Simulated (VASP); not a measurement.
# NbRu (Pm-3m) in VASP: notebook

The runs below take NbRu through single point, with PBEsol.

Everything below comes from runs of VASP 6.6.1. Logs are shortened: lines on timing, memory, paths and dates and some standing lists are left out, and cuts for length are marked.

**1. The cell of the first run**

Symmetry: Pm-3m, No. 221, cubic system. Conventional cell: a = 3.119 Å, b = 3.119 Å, c = 3.119 Å, α = 90.00°, β = 90.00°, γ = 90.00°. Within 3.6 Å of Nb (site symmetry m-3m) lie 8 Ru at 2.70 Å and 6 Nb at 3.12 Å. Within 3.6 Å of Ru (site symmetry m-3m) lie 8 Nb at 2.70 Å and 6 Ru at 3.12 Å.

**2. Single point, PBEsol**

Input file INCAR:

```
SYSTEM = NbRu
ALGO = Normal
EDIFF = 1E-7
ENCUT = 520
GGA = PS
ISIF = 2
ISMEAR = 1
LASPH = .TRUE.
LCHARG = .FALSE.
LREAL = .FALSE.
LWAVE = .FALSE.
NBANDS = 20
NELM = 80
PREC = Accurate
SIGMA = 0.05
```

Input file KPOINTS:

```
k-points
0
G
  9 9 9
  0 0 0
```

Input file POSCAR:

```
NbRu
1.0
    3.1190021702      0.0000000000      0.0000000000
    0.0000000000      3.1190021702      0.0000000000
    0.0000000000      0.0000000000      3.1190021702
Nb Ru
1 1
Direct
    0.0000000000      0.0000000000      0.0000000000
    0.5000000000      0.5000000000      0.5000000000
```

Potentials or basis: VASP PAW PBE potentials, release 64 (Nb_sv, Ru_pv).

Started as:

```console
$ cat potpaw_PBE.64/Nb_sv/POTCAR potpaw_PBE.64/Ru_pv/POTCAR > POTCAR
$ mpirun -np 1 vasp_std > vasp.out
```

OUTCAR:

```text
SYSTEM = NbRu
   EDIFF = 1E-7
   ENCUT = 520
   GGA = PS
   ISIF = 2
   ISMEAR = 1
   LASPH = .TRUE.
   LREAL = .FALSE.
   NELM = 80
   PREC = Accurate

 ion  position               nearest neighbor table
   1  0.000  0.000  0.000-   2 2.70   2 2.70   2 2.70   2 2.70   2 2.70   2 2.70   2 2.70   2 2.70

   2  0.500  0.500  0.500-   1 2.70   1 2.70   1 2.70   1 2.70   1 2.70   1 2.70   1 2.70   1 2.70

  LATTYP: Found a simple cubic cell.
 ALAT       =     3.1190021702

  Lattice vectors:

 A1 = (   3.1190021702,   0.0000000000,   0.0000000000)
 A2 = (   0.0000000000,   3.1190021702,   0.0000000000)
 A3 = (   0.0000000000,   0.0000000000,   3.1190021702)

Analysis of symmetry for initial positions (statically):
=====================================================================
 Subroutine PRICEL returns:
 Original cell was already a primitive cell.

 Routine SETGRP: Setting up the symmetry group for a
 simple cubic supercell.

 Subroutine GETGRP returns: Found 48 space group operations
 (whereof 48 operations were pure point group operations)
 out of a pool of 48 trial point group operations.

The static configuration has the point symmetry O_h .

Analysis of symmetry for dynamics (positions and initial velocities):
=====================================================================
 Subroutine PRICEL returns:
 Original cell was already a primitive cell.

 Routine SETGRP: Setting up the symmetry group for a
 simple cubic supercell.

 Subroutine GETGRP returns: Found 48 space group operations
 (whereof 48 operations were pure point group operations)
 out of a pool of 48 trial point group operations.

The dynamic configuration has the point symmetry O_h .

 Subroutine INISYM returns: Found 48 space group operations
 (whereof 48 operations are pure point group operations),
 and found     1 'primitive' translations

----------------------------------------------------------------------------------------

                                     Primitive cell

  volume of cell :      30.3422

  direct lattice vectors                    reciprocal lattice vectors
     3.119002170  0.000000000  0.000000000     0.320615359  0.000000000  0.000000000
     0.000000000  3.119002170  0.000000000     0.000000000  0.320615359  0.000000000
     0.000000000  0.000000000  3.119002170     0.000000000  0.000000000  0.320615359

  length of vectors
     3.119002170  3.119002170  3.119002170     0.320615359  0.320615359  0.320615359

  position of ions in fractional coordinates (direct lattice)
     0.000000000  0.000000000  0.000000000
     0.500000000  0.500000000  0.500000000

  ion indices of the primitive-cell ions
   primitive index   ion index
                 1           1
                 2           2

----------------------------------------------------------------------------------------

 KPOINTS: k-points

Automatic generation of k-mesh.
 Grid dimensions read from file:
 generate k-points for:    9    9    9

 Generating k-lattice:

  Cartesian coordinates                     Fractional coordinates (reciprocal lattice)
     0.035623929  0.000000000  0.000000000     0.111111111  0.000000000  0.000000000
     0.000000000  0.035623929  0.000000000     0.000000000  0.111111111  0.000000000
     0.000000000  0.000000000  0.035623929     0.000000000  0.000000000  0.111111111

  Length of vectors
     0.035623929  0.035623929  0.035623929

  Shift w.r.t. Gamma in fractional coordinates (k-lattice)
     0.000000000  0.000000000  0.000000000

 Subroutine IBZKPT returns following result:
 ===========================================

 Found     35 irreducible k-points:

 Following reciprocal coordinates:
            Coordinates               Weight
  0.000000  0.000000  0.000000      1.000000
  0.111111  0.000000  0.000000      6.000000
  0.222222  0.000000  0.000000      6.000000
  0.333333  0.000000  0.000000      6.000000
  0.444444  0.000000  0.000000      6.000000
  0.111111  0.111111  0.000000     12.000000
[... 16 lines left out ...]
  0.333333  0.333333  0.111111     24.000000
  0.444444  0.333333  0.111111     48.000000
 [... further k-points ...]
   k-points           NKPTS =     35   k-points in BZ     NKDIM =     35   number of bands    NBANDS=     20
   number of dos      NEDOS =    301   number of ions     NIONS =      2
   total plane-waves  NPLWV =  13824
   dimension x,y,z NGX =    24 NGY =   24 NGZ =   24
   dimension x,y,z NGXF=    48 NGYF=   48 NGZF=   48
   ions per type =               1   1
   NGX,Y,Z   is equivalent  to a cutoff of  12.79, 12.79, 12.79 a.u.
   NGXF,Y,Z  is equivalent  to a cutoff of  25.58, 25.58, 25.58 a.u.
 SYSTEM =  NbRu
   PREC   = accura    normal or accurate (medium, high low for compatibility)
   ISTART =      0    job   : 0-new  1-cont  2-samecut
   ICHARG =      2    charge: 1-file 2-atom 10-const
   ISPIN  =      1    spin polarized calculation?
   LNONCOLLINEAR =      F non collinear calculations
   LSORBIT =      F    spin-orbit coupling
   LASPH  =      T    aspherical Exc in radial PAW
   ENCUT  =  520.0 eV  38.22 Ry    6.18 a.u.   5.80  5.80  5.80*2*pi/ulx,y,z
   NELM   =     80;   NELMIN=  2; NELMDL= -5     # of ELM steps
   EDIFF  = 0.1E-06   stopping-criterion for ELM
   LREAL  =      F    real-space projection
   EDIFFG = 0.1E-05   stopping-criterion for IOM
   NSW    =      0    number of steps for IOM
   IBRION =     -1    ionic relax: 0-MD 1-quasi-New 2-CG
   NFREE  =      0    steps in history (QN), initial steepest desc. (CG)
   ISIF   =      2    stress and relaxation
   ISYM   =      2    0-nonsym 1-usesym 2-fastsym
   POTIM  = 0.5000    time-step for ionic-motion
   TEBEG  =    0.0;   TEEND  =   0.0 temperature during run
   PSTRESS=    0.0 pullay stress
   NELECT =      27.0000    total number of electrons
   NUPDOWN=      -1.0000    fix difference up-down
   EMIN   =  10.00;   EMAX   =-10.00  energy-range for DOS
   EFERMI =   0.00;   METHOD = LEGACY
   ISMEAR =     1;   SIGMA  =   0.05  broadening in eV -4-tet -1-fermi 0-gaus
   EFERMI_NEDOS =   21; number of points for ismear=-14 and -15
   IALGO  =     38    algorithm
   IMIX   =      4    mixing-type and parameters
     AMIX     =   0.40;   BMIX     =  1.00
     AMIX_MAG =   1.60;   BMIX_MAG =  1.00
  volume/ion in A,a.u.               =      15.17       102.38
  Fermi-wavevector in a.u.,A,eV,Ry     =   1.574637  2.975632 33.735390  2.479481
  Thomas-Fermi vector in A             =   2.675741
   LORBIT       =      0    0 simple, 1 ext, 2 COOP (PROOUT), +10 PAW based schemes
   GGA     = PS    functional components
   LHFCALC =     F    Hartree Fock is set to
   AEXX    =    0.0000 exact exchange contribution
   IVDW    =     0    specifies the selected vdW correction
   LEPSILON=     F    determine dielectric tensor
   LRPA    =     F    only Hartree local field effects (RPA)
 non-spin polarized calculation
 Methfessel and Paxton  Order N= 1 SIGMA  =   0.05
  energy-cutoff  :      520.00
  volume of cell :       30.34
 maximum number of plane-waves:       831
 NGX is ok and might be reduce to    24
   NGX = 11   NGY = 11   NGZ = 11

 number of electron      26.9999998 magnetization

 Free energy of the ion-electron system (eV)
  ---------------------------------------------------
  ext. energy  EPLUGINS =         0.00000000
  ---------------------------------------------------
  free energy    TOTEN  =       -21.41300425 eV

  energy without entropy =      -21.41340675  energy(sigma->0) =      -21.41313842

 E-fermi :  13.2534     XC(G=0): -13.5834

 val. band max:       13.2419143450   @ k =   0.3333   0.3333   0.0000
 cond. band min:      13.2797018171   @ k =   0.4444   0.2222   0.1111
 fundamental gap:      0.0377874721
 Fermi energy:        13.2534066530

 k-point     1 :       0.0000    0.0000    0.0000
  band No.  band energies     occupation
      1     -42.2174      2.00000
      2     -29.9312      2.00000
      3     -29.9312      2.00000
      4     -29.9312      2.00000
      5     -18.0906      2.00000
      6     -18.0906      2.00000
[... 12 lines left out ...]
     19      21.9043      0.00000
     20      21.9043      0.00000

 k-point     2 :       0.1111    0.0000    0.0000
  band No.  band energies     occupation
      1     -42.2137      2.00000
      2     -29.9436      2.00000
      3     -29.9289      2.00000
      4     -29.9289      2.00000
      5     -18.1502      2.00000
      6     -18.0902      2.00000
[... 12 lines left out ...]
     19      21.1435      0.00000
     20      22.9278      0.00000

 k-point     3 :       0.2222    0.0000    0.0000
  band No.  band energies     occupation
      1     -42.2041      2.00000
      2     -29.9749      2.00000
      3     -29.9231      2.00000
      4     -29.9231      2.00000
      5     -18.2987      2.00000
      6     -18.0891      2.00000
[... 12 lines left out ...]
     19      19.5484      0.00000
     20      23.4581      0.00000

 k-point     4 :       0.3333    0.0000    0.0000
  band No.  band energies     occupation
      1     -42.1932      2.00000
      2     -30.0101      2.00000
      3     -29.9165      2.00000
      4     -29.9165      2.00000
      5     -18.4636      2.00000
      6     -18.0880      2.00000
[... 12 lines left out ...]
     19      18.1724      0.00000
     20      23.4580      0.00000

 k-point     5 :       0.4444    0.0000    0.0000
  band No.  band energies     occupation
      1     -42.1860      2.00000
      2     -30.0329      2.00000
      3     -29.9121      2.00000
      4     -29.9121      2.00000
      5     -18.5691      2.00000
      6     -18.0872      2.00000
[... 12 lines left out ...]
     19      17.7080      0.00000
     20      23.4578      0.00000

 k-point     6 :       0.1111    0.1111    0.0000
  band No.  band energies     occupation
      1     -42.2097      2.00000
      2     -29.9462      2.00000
      3     -29.9377      2.00000
      4     -29.9267      2.00000
      5     -18.1600      2.00000
      6     -18.1359      2.00000
[... 12 lines left out ...]
     19      21.6724      0.00000
     20      22.5105      0.00000

 k-point     7 :       0.2222    0.1111    0.0000
  band No.  band energies     occupation
      1     -42.1997      2.00000
      2     -29.9757      2.00000
      3     -29.9365      2.00000
      4     -29.9211      2.00000
      5     -18.2944      2.00000
      6     -18.1404      2.00000
[... 12 lines left out ...]
     19      20.2114      0.00000
     20      23.7626      0.00000
[... 277 lines left out ...]
 k-point    20 :       0.2222    0.2222    0.1111
  band No.  band energies     occupation
      1     -42.1839      2.00000
      2     -29.9813      2.00000
      3     -29.9650      2.00000
      4     -29.9311      2.00000
      5     -18.2941      2.00000
      6     -18.2487      2.00000
[... 12 lines left out ...]
     19      21.6804      0.00000
     20      23.2642      0.00000

 k-point    21 :       0.3333    0.2222    0.1111
  band No.  band energies     occupation
      1     -42.1710      2.00000
      2     -30.0161      2.00000
      3     -29.9704      2.00000
      4     -29.9265      2.00000
      5     -18.4202      2.00000
      6     -18.2521      2.00000
[... 12 lines left out ...]
     19      20.1143      0.00000
     20      23.8044      0.00000

 k-point    22 :       0.4444    0.2222    0.1111
  band No.  band energies     occupation
      1     -42.1626      2.00000
      2     -30.0420      2.00000
      3     -29.9709      2.00000
      4     -29.9232      2.00000
      5     -18.5119      2.00000
      6     -18.2439      2.00000
[... 12 lines left out ...]
     19      18.4586      0.00000
     20      23.4559      0.00000

 k-point    23 :       0.3333    0.3333    0.1111
  band No.  band energies     occupation
      1     -42.1569      2.00000
      2     -30.0241      2.00000
      3     -30.0111      2.00000
      4     -29.9216      2.00000
      5     -18.4071      2.00000
      6     -18.3728      2.00000
[... 12 lines left out ...]
     19      19.9887      0.00000
     20      23.6652      0.00000

 k-point    24 :       0.4444    0.3333    0.1111
  band No.  band energies     occupation
      1     -42.1476      2.00000
      2     -30.0476      2.00000
      3     -30.0193      2.00000
      4     -29.9183      2.00000
      5     -18.4772      2.00000
      6     -18.3716      2.00000
[... 12 lines left out ...]
     19      18.7551      0.00000
     20      23.6820      0.00000

 [... further k-points ...]
[... 5 lines left out ...]
  --------------------------------------------------------------------------------------
  -------------------------------------------------------------------------------------
  Total        0.8989255      0.8989255      0.8989255     -0.0000000      0.0000000     -0.0000000
  in kB       47.4665061     47.4665061     47.4665061     -0.0000000      0.0000000     -0.0000000
  external PRESSURE =      47.4665061 kB  Pullay stress =       0.0000000 kB

 VOLUME and BASIS-vectors are now :
 -----------------------------------------------------------------------------
  energy-cutoff  :      520.00
  volume of cell :       30.34
      direct lattice vectors                 reciprocal lattice vectors
     3.119002170  0.000000000  0.000000000     0.320615359  0.000000000  0.000000000
     0.000000000  3.119002170  0.000000000     0.000000000  0.320615359  0.000000000
     0.000000000  0.000000000  3.119002170     0.000000000  0.000000000  0.320615359

 POSITION                                       TOTAL-FORCE (eV/Angst)
 -----------------------------------------------------------------------------------
      0.00000      0.00000      0.00000         0.000000      0.000000      0.000000
      1.55950      1.55950      1.55950         0.000000      0.000000      0.000000
 -----------------------------------------------------------------------------------
    total drift:                                0.000000      0.000000     -0.000000

  FREE ENERGIE OF THE ION-ELECTRON SYSTEM (eV)
  ---------------------------------------------------
  free  energy   TOTEN  =       -21.4130042521 eV

  energy  without entropy=      -21.4134067456  energy(sigma->0) =      -21.41313842
```

It took 7.4 s on 1 thread of Intel Xeon 6975P-C (Granite Rapids), shared host; peak memory 0.14 GiB.

What came out:

```
Free energy : -21.4130 eV
Pressure    : 4.7 GPa
```

Caveat: the PAW data sets were made with another functional, which shifts forces and pressure a little.

**3. Single point, PBEsol**

This run uses another cell than the first one, of 15.49 Å³/atom, 1.021 times its volume.

Input file INCAR:

```
SYSTEM = NbRu
PREC = Accurate ; ENCUT = 520
EDIFF = 1E-6 ; ISMEAR = 1
SIGMA = 0.05 ; LREAL = .FALSE.
LASPH = .TRUE. ; NELM = 80
ALGO = Normal ; ISIF = 2
LWAVE = .FALSE. ; LCHARG = .FALSE.
GGA = PS ; NBANDS = 20
```

Input file KPOINTS:

```
regular mesh
0
G
  9 9 9
  0 0 0
```

Input file POSCAR:

```
NbRu
1.0
    3.1409676979      0.0000000000      0.0000000000
    0.0000000000      3.1409676979      0.0000000000
    0.0000000000      0.0000000000      3.1409676979
Nb Ru
1 1
Direct
    0.0000000000      0.0000000000      0.0000000000
    0.5000000000      0.5000000000      0.5000000000
```

Potentials or basis: VASP PAW PBE potentials, release 64 (Nb_sv, Ru_pv).

Started as:

```console
$ cat potpaw_PBE.64/Nb_sv/POTCAR potpaw_PBE.64/Ru_pv/POTCAR > POTCAR
$ mpirun -np 1 vasp_std > vasp.out
```

Wall time 6.5 s (1 thread of Intel Xeon 6975P-C (Granite Rapids), shared host); peak memory 0.15 GiB.

It converged, with:

```yaml
Free_energy: -21.4212 eV
Pressure: -0.9 GPa
```

Levels at points of the mesh, in eV from the Fermi level:
```tsv
k point	band 11	band 12	band 13	band 14	band 15	band 16
(0.00, 0.00, 0.00)	-2.43	-2.43	-2.43	0.82	0.82	3.54
```

Caveat: the PAW data sets were made with another functional, which shifts forces and pressure a little.
